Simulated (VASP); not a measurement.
Write the native input for VASP 6.6.1 that does the following.

| Quantity | Value |
| --- | --- |
| Task | work function |
| Functional | PBE |
| Potentials or basis | VASP PAW PBE potentials, release 64 (Pt, Ag) |
| Cutoff | 520 eV |
| k mesh | 11 × 11 × 1 |
| Occupations | gaussian, width 0.05 eV |
| Spin | no spin polarisation |
| Dipole correction | yes |
| Further INCAR settings | ALGO = Normal; EDIFF = 1e-06 |

The structure of Ag3Pt4 lies in POSCAR:

```
Ag3Pt4
1.0
    2.7953457527      0.0000000000      0.0000000000
   -1.3976728764      2.4208404343      0.0000000000
    0.0000000000      0.0000000000     29.2394945589
Pt Ag
4 3
Direct
    0.3333333333      0.6666666667      0.2565023819
    0.0000000000      0.0000000000      0.4188341273
    0.6666666667      0.3333333333      0.5811658727
    0.3333333333      0.6666666667      0.7434976181
    0.6666666667      0.3333333333      0.3376682546
    0.3333333333      0.6666666667      0.5000000000
    0.0000000000      0.0000000000      0.6623317454
```

The cell isn't the ideal one: the (0 0 1) slab of AgPt, cut from the database cell, not relaxed.

The input as run:

INCAR

```
SYSTEM = Ag3Pt4
PREC = Accurate
ENCUT = 520
EDIFF = 1E-6
ISMEAR = 0
SIGMA = 0.05
LREAL = .FALSE.
LASPH = .TRUE.
NELM = 60
ALGO = Normal
ISIF = 2
LWAVE = .FALSE.
LCHARG = .TRUE.
LDIPOL = .TRUE.
IDIPOL = 3
DIPOL = 0.5 0.5 0.500
GGA = PE
LELF = .TRUE.
LVHAR = .TRUE.
LVACPOTAV = .TRUE.
```

KPOINTS

```
regular mesh
0
G
  11 11 1
  0 0 0
```

Potentials or basis: VASP PAW PBE potentials, release 64 (Pt, Ag).

Launch:

```bash
$ cat potpaw_PBE.64/Pt/POTCAR potpaw_PBE.64/Ag/POTCAR > POTCAR
$ mpirun -np 1 vasp_std > vasp.out
```

It gave:

```
Largest force                   : 0.089 eV/Å
Band gap on the k mesh          : none (metal or under the smearing width)
Work function of the upper face : 5.81 eV
Work function of the lower face : 5.81 eV
```

Run time: 4.3 min on 1 thread of Intel(R) Xeon(R) Platinum 8375C CPU @ 2.90GHz (Ice Lake) (shared host), peak memory 0.42 GiB.
